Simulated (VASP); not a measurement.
# LaBi (P-6m2) in VASP: a series of runs

The runs below take LaBi through single point, relaxation of cell and atoms, with PBE.

Program: VASP 6.6.1. These are calculated values, not measurements. Logs are shortened: lines on timing, memory, paths and dates and some standing lists are left out, and cuts for length are marked.

## Step 1: The cell of the first run

Symmetry: P-6m2, No. 187, hexagonal system. Conventional cell: a = 4.568 Å, b = 4.568 Å, c = 4.198 Å, α = 90.00°, β = 90.00°, γ = 120.00°. La (site symmetry -6m2) has 6 Bi at 3.37 Å and 8 La at 4.20 to 4.57 Å within 4.6 Å. Bi (site symmetry -6m2) has 6 La at 3.37 Å and 8 Bi at 4.20 to 4.57 Å within 4.6 Å.

## Step 2: Single point, PBE

The input, INCAR:

```
SYSTEM = LaBi
ALGO     = Normal         ! electronic algorithm
EDIFF    = 1E-6           ! SCF threshold, eV
ENCUT    = 520            ! plane-wave cutoff, eV
GGA      = PE             ! functional
ISIF     = 2              ! what is computed and relaxed
ISMEAR   = 0              ! smearing method
LASPH    = .True.         ! aspherical terms in the spheres
LCHARG   = .True.         ! write CHGCAR
LELF     = .True.         ! ELF
LREAL    = .False.        ! projectors in reciprocal space
LVHAR    = .True.       
LWAVE    = .False.        ! write WAVECAR
NBANDS   = 20             ! bands
NELM     = 100            ! most SCF steps
PREC     = Accurate       ! precision mode
SIGMA    = 0.1            ! smearing width, eV
```

The input, KPOINTS:

```
k-points
0
Gamma
  12 12 14
  0 0 0
```

The input, POSCAR:

```
LaBi
1.0
    4.5681629419      0.0000000000      0.0000000000
   -2.2840814709      3.9561451563      0.0000000000
    0.0000000000      0.0000000000      4.1979015841
La Bi
1 1
Direct
    0.3333333333      0.6666666667      0.5000000000
    0.0000000000      0.0000000000      0.0000000000
```

Potentials or basis: VASP PAW PBE potentials, release 64 (La, Bi_d).

Started as:

```console
$ cat potpaw_PBE.64/La/POTCAR potpaw_PBE.64/Bi_d/POTCAR > POTCAR
$ mpirun -np 1 vasp_std > vasp.out
```

OUTCAR:

```text
SYSTEM = LaBi
   EDIFF = 1E-6
   ENCUT = 520
   GGA = PE
   ISIF = 2
   ISMEAR = 0
   LASPH = .True.
   LREAL = .False.
   NELM = 100
   PREC = Accurate

 ion  position               nearest neighbor table
   1  0.333  0.667  0.500-   2 3.37   2 3.37   2 3.37   2 3.37   2 3.37   2 3.37
   2  0.000  0.000  0.000-   1 3.37   1 3.37   1 3.37   1 3.37   1 3.37   1 3.37

  LATTYP: Found a hexagonal cell.
 ALAT       =     4.5681629419
 C/A-ratio  =     0.9189474276

  Lattice vectors:

 A1 = (   4.5681629419,   0.0000000000,   0.0000000000)
 A2 = (  -2.2840814709,   3.9561451563,   0.0000000000)
 A3 = (   0.0000000000,   0.0000000000,   4.1979015841)

Analysis of symmetry for initial positions (statically):
=====================================================================
 Subroutine PRICEL returns:
 Original cell was already a primitive cell.

 Routine SETGRP: Setting up the symmetry group for a
 hexagonal supercell.

 Subroutine GETGRP returns: Found 12 space group operations
 (whereof 12 operations were pure point group operations)
 out of a pool of 24 trial point group operations.

The static configuration has the point symmetry D_3h.

Analysis of symmetry for dynamics (positions and initial velocities):
=====================================================================
 Subroutine PRICEL returns:
 Original cell was already a primitive cell.

 Routine SETGRP: Setting up the symmetry group for a
 hexagonal supercell.

 Subroutine GETGRP returns: Found 12 space group operations
 (whereof 12 operations were pure point group operations)
 out of a pool of 24 trial point group operations.

The dynamic configuration has the point symmetry D_3h.

 Subroutine INISYM returns: Found 12 space group operations
 (whereof 12 operations are pure point group operations),
 and found     1 'primitive' translations

----------------------------------------------------------------------------------------

                                     Primitive cell

  volume of cell :      75.8658

  direct lattice vectors                    reciprocal lattice vectors
     4.568162942  0.000000000  0.000000000     0.218906377  0.126385656  0.000000000
    -2.284081471  3.956145156  0.000000000     0.000000000  0.252771312  0.000000000
     0.000000000  0.000000000  4.197901584     0.000000000  0.000000000  0.238214255

  length of vectors
     4.568162942  4.568162942  4.197901584     0.252771312  0.252771312  0.238214255

  position of ions in fractional coordinates (direct lattice)
     0.333333333  0.666666667  0.500000000
[... 77 lines left out ...]
   NELM   =    100;   NELMIN=  2; NELMDL= -5     # of ELM steps
   EDIFF  = 0.1E-05   stopping-criterion for ELM
   LREAL  =      F    real-space projection
   EDIFFG = 0.1E-04   stopping-criterion for IOM
   NSW    =      0    number of steps for IOM
   IBRION =     -1    ionic relax: 0-MD 1-quasi-New 2-CG
   NFREE  =      0    steps in history (QN), initial steepest desc. (CG)
   ISIF   =      2    stress and relaxation
   ISYM   =      2    0-nonsym 1-usesym 2-fastsym
   POTIM  = 0.5000    time-step for ionic-motion
   TEBEG  =    0.0;   TEEND  =   0.0 temperature during run
   PSTRESS=    0.0 pullay stress
   NELECT =      26.0000    total number of electrons
   NUPDOWN=      -1.0000    fix difference up-down
   EMIN   =  10.00;   EMAX   =-10.00  energy-range for DOS
   EFERMI =   0.00;   METHOD = LEGACY
   ISMEAR =     0;   SIGMA  =   0.10  broadening in eV -4-tet -1-fermi 0-gaus
   EFERMI_NEDOS =   21; number of points for ismear=-14 and -15
   IALGO  =     38    algorithm
   IMIX   =      4    mixing-type and parameters
     AMIX     =   0.40;   BMIX     =  1.00
     AMIX_MAG =   1.60;   BMIX_MAG =  1.00
  volume/ion in A,a.u.               =      37.93       255.98
  Fermi-wavevector in a.u.,A,eV,Ry     =   1.145646  2.164958 17.857724  1.312506
  Thomas-Fermi vector in A             =   2.282334
   LORBIT       =      0    0 simple, 1 ext, 2 COOP (PROOUT), +10 PAW based schemes
   GGA     = PE    functional components
   LHFCALC =     F    Hartree Fock is set to
   AEXX    =    0.0000 exact exchange contribution
   IVDW    =     0    specifies the selected vdW correction
   LEPSILON=     F    determine dielectric tensor
   LRPA    =     F    only Hartree local field effects (RPA)
 non-spin polarized calculation
 Gauss-broadening in eV      SIGMA  =   0.10
  energy-cutoff  :      520.00
  volume of cell :       75.87
 maximum number of plane-waves:      2085
 NGX is ok and might be reduce to    36
   NGX = 17   NGY = 17   NGZ = 15

 number of electron      25.9999992 magnetization

 Free energy of the ion-electron system (eV)
  ---------------------------------------------------
  ext. energy  EPLUGINS =         0.00000000
  ---------------------------------------------------
  free energy    TOTEN  =       -10.49577385 eV

  energy without entropy =      -10.49458016  energy(sigma->0) =      -10.49517700

 E-fermi :   6.4924     XC(G=0):  -9.2170

 val. band max:        6.4766203673   @ k =   0.5000  -0.0000   0.0000
 cond. band min:       6.5210916501   @ k =   0.4167   0.0000   0.0000
 fundamental gap:      0.0444712828
 Fermi energy:         6.4924124929

 k-point     1 :       0.0000    0.0000    0.0000
  band No.  band energies     occupation
      1     -26.5880      2.00000
      2     -15.1476      2.00000
      3     -15.1476      2.00000
      4     -15.1409      2.00000
      5     -15.1241      2.00000
      6     -15.1241      2.00000
[... 541 lines left out ...]
     19       8.2408      0.00000
     20       8.3884      0.00000

 [... further k-points ...]

------------------------ aborting loop because EDIFF is reached ----------------------------------------

  FORCE on cell =-STRESS in cart. coord.  units (eV):
  Direction    XX          YY          ZZ          XY          YZ          ZX
  --------------------------------------------------------------------------------------
  -------------------------------------------------------------------------------------
  Total       -0.0492799     -0.0492799     -0.0654353     -0.0000000     -0.0000000      0.0000000
  in kB       -1.0407202     -1.0407202     -1.3819009     -0.0000000     -0.0000000      0.0000000
  external PRESSURE =      -1.1544471 kB  Pullay stress =       0.0000000 kB

 VOLUME and BASIS-vectors are now :
 -----------------------------------------------------------------------------
  energy-cutoff  :      520.00
  volume of cell :       75.87
      direct lattice vectors                 reciprocal lattice vectors
     4.568162942  0.000000000  0.000000000     0.218906377  0.126385656  0.000000000
    -2.284081471  3.956145156  0.000000000     0.000000000  0.252771312  0.000000000
     0.000000000  0.000000000  4.197901584     0.000000000  0.000000000  0.238214255

 POSITION                                       TOTAL-FORCE (eV/Angst)
 -----------------------------------------------------------------------------------
     -0.00000      2.63743      2.09895        -0.000000      0.000000      0.000000
      0.00000      0.00000      0.00000         0.000000      0.000000      0.000000
 -----------------------------------------------------------------------------------
    total drift:                                0.000000     -0.000000     -0.000000

  FREE ENERGIE OF THE ION-ELECTRON SYSTEM (eV)
  ---------------------------------------------------
  free  energy   TOTEN  =       -10.4957738502 eV

  energy  without entropy=      -10.4945801591  energy(sigma->0) =      -10.49517700
```

OSZICAR:

```text
N       E                     dE             d eps       ncg     rms          rms(c)
DAV:   1     0.277364090330E+03    0.27736E+03   -0.11324E+04  6128   0.178E+03
DAV:   2     0.225777614394E+02   -0.25479E+03   -0.24558E+03  7352   0.354E+02
DAV:   3    -0.768482777301E+01   -0.30263E+02   -0.29524E+02  7224   0.159E+02
DAV:   4    -0.104899647936E+02   -0.28051E+01   -0.27932E+01 11516   0.394E+01
DAV:   5    -0.106173516790E+02   -0.12739E+00   -0.12734E+00  8720   0.592E+00    0.292E+00
DAV:   6    -0.105209258605E+02    0.96426E-01   -0.36274E-01 11940   0.337E+00    0.160E+00
DAV:   7    -0.104908258551E+02    0.30100E-01   -0.16436E-01 10880   0.321E+00    0.526E-01
DAV:   8    -0.104947095342E+02   -0.38837E-02   -0.10895E-02 10412   0.710E-01    0.295E-01
DAV:   9    -0.104957802602E+02   -0.10707E-02   -0.39252E-03 10900   0.529E-01    0.713E-02
DAV:  10    -0.104957243314E+02    0.55929E-04   -0.27027E-04  9296   0.162E-01    0.230E-02
DAV:  11    -0.104957688428E+02   -0.44511E-04   -0.62075E-05  9448   0.479E-02    0.838E-03
DAV:  12    -0.104957738608E+02   -0.50179E-05   -0.12441E-05  8484   0.185E-02    0.170E-03
DAV:  13    -0.104957738502E+02    0.10583E-07   -0.13763E-06  7768   0.105E-02
   1 F= -.10495774E+02 E0= -.10495177E+02  d E =-.119369E-02
```

stdout:

```text
POSCAR found type information on POSCAR LaBi
 POSCAR found :  2 types and       2 ions
 scaLAPACK will be used
 LDA part: xc-table for (Slater+PW92), standard interpolation
 POSCAR, INCAR and KPOINTS ok, starting setup
 FFT: planning ... GRIDC
 FFT: planning ... GRID_SOFT
 FFT: planning ... GRID
 WAVECAR not read
 entering main loop
```

Run time: 85 s. Hardware: 1 thread of Intel Xeon 6975P-C (Granite Rapids), shared host; peak memory 0.4 GiB.

What came out:

```
Free energy : -10.4958 eV
Pressure    : -0.1 GPa
```

Caveat: spin-orbit coupling is left out, which moves the levels of the heavy elements.

## Step 3: Single point, PBE

The input, INCAR:

```
PREC = Accurate
ENCUT = 520
EDIFF = 1E-6
ISMEAR = 0
SIGMA = 0.1
LREAL = False
LASPH = True
NELM = 100
ALGO = Normal
ISIF = 2
LWAVE = False
LCHARG = True
GGA = PE
LELF = True
LVHAR = True
NBANDS = 20
```

The input, KPOINTS:

```
Automatic mesh
0
Gamma
  12 12 14
```

POSCAR is that of step 2.

Potentials or basis: VASP PAW PBE potentials, release 64 (La, Bi_d).

Started as:

```console
$ cat potpaw_PBE.64/La/POTCAR potpaw_PBE.64/Bi_d/POTCAR > POTCAR
$ mpirun -np 1 vasp_std > vasp.out
```

Run time: 88 s. Hardware: 1 thread of Intel Xeon 6975P-C (Granite Rapids), shared host; peak memory 0.4 GiB.

It converged, with:

| Item | Value |
| --- | --- |
| Free energy | -10.4958 eV |
| Pressure | -0.1 GPa |

Levels at points of the mesh, in eV from the Fermi level:
```
           k point  band 9  band 10  band 11  band 12  band 13  band 14  band 15  band 16  band 17  band 18
(0.00, 0.00, 0.00)  -16.60   -10.44    -0.89    -0.89    -0.21     0.46     1.14     1.61     1.61     1.71
(0.50, 0.00, 0.00)  -16.55    -9.74    -2.97    -0.57    -0.26    -0.02     1.53     1.58     1.71     1.72
(0.00, 0.00, 0.50)  -16.69    -9.50    -3.49    -0.42    -0.42     1.33     1.33     1.44     1.59     1.63
(0.50, 0.00, 0.50)  -16.72    -9.70    -2.44    -1.84    -1.41     1.07     1.58     1.58     1.74     1.75
```

Caveat: spin-orbit coupling is left out, which moves the levels of the heavy elements.

## Step 4: Relaxation of cell and atoms, PBE

This run uses another cell than the first one, of 37.83 Å³/atom.

The input, INCAR:

```
SYSTEM = LaBi
PREC = Accurate
ENCUT = 600
EDIFF = 1E-6
ISMEAR = 0
SIGMA = 0.1
LREAL = .FALSE.
LASPH = .TRUE.
NELM = 100
ALGO = Normal
ISIF = 3
LWAVE = .FALSE.
LCHARG = .FALSE.
GGA = PE
IBRION = 2
NSW = 100
EDIFFG = -0.01
```

The input, KPOINTS:

```
regular mesh
0
G
  12 12 14
  0 0 0
```

The input, POSCAR:

```
LaBi
1.0
    4.5673379091      0.0000000000      0.0000000000
   -2.2836689545      3.9554306569      0.0000000000
    0.0000000000      0.0000000000      4.1883262905
La Bi
1 1
Direct
    0.3333333333      0.6666666667      0.5000000000
    0.0000000000      0.0000000000      0.0000000000
```

Started as:

```console
$ cat potpaw_PBE.64/La/POTCAR potpaw_PBE.64/Bi_d/POTCAR > POTCAR
$ mpirun -np 1 vasp_std > vasp.out
```

Wall time 2.2 min (1 thread of Intel Xeon 6975P-C (Granite Rapids), shared host); peak memory 0.45 GiB.

The run converged. Its results:

| Quantity | Value |
| --- | --- |
| Free energy | -10.4964 eV |
| Relaxed volume | 37.88 Å³/atom |
| Relaxed cell | a = 4.567 Å, b = 4.567 Å, c = 4.194 Å, α = 90.00°, β = 90.00°, γ = 120.00° |
| Space group after relaxing (to 0.1 Å) | P-6m2 (No. 187) |
| Energy gained by relaxing | 0.0 meV/atom |
| Ionic steps | 2 |
| Pressure after relaxing | 0.0 GPa |

Final structure:
```cif
data_structure
_symmetry_space_group_name_H-M 'P 1'
_symmetry_Int_Tables_number 1
_cell_length_a 4.5672
_cell_length_b 4.5672
_cell_length_c 4.1940
_cell_angle_alpha 90.000
_cell_angle_beta 90.000
_cell_angle_gamma 120.000
_cell_volume 75.76
loop_
_atom_site_label
_atom_site_type_symbol
_atom_site_fract_x
_atom_site_fract_y
_atom_site_fract_z
_atom_site_occupancy
La1 La 0.33333 0.66667 0.50000 1
Bi1 Bi 0.00000 0.00000 0.00000 1
```

Levels at points of the mesh, in eV from the Fermi level:
| k point | band 11 | band 12 | band 13 | band 14 | band 15 | band 16 |
| --- | --- | --- | --- | --- | --- | --- |
| (0.00, 0.00, 0.00) | -0.89 | -0.89 | -0.21 | 0.46 | 1.14 | 1.61 |
| (0.50, 0.00, 0.00) | -2.97 | -0.57 | -0.26 | -0.02 | 1.54 | 1.59 |
| (0.00, 0.00, 0.50) | -3.50 | -0.43 | -0.43 | 1.33 | 1.33 | 1.44 |
| (0.50, 0.00, 0.50) | -2.44 | -1.84 | -1.41 | 1.07 | 1.59 | 1.59 |

Caveat: spin-orbit coupling is left out, which moves the levels of the heavy elements.
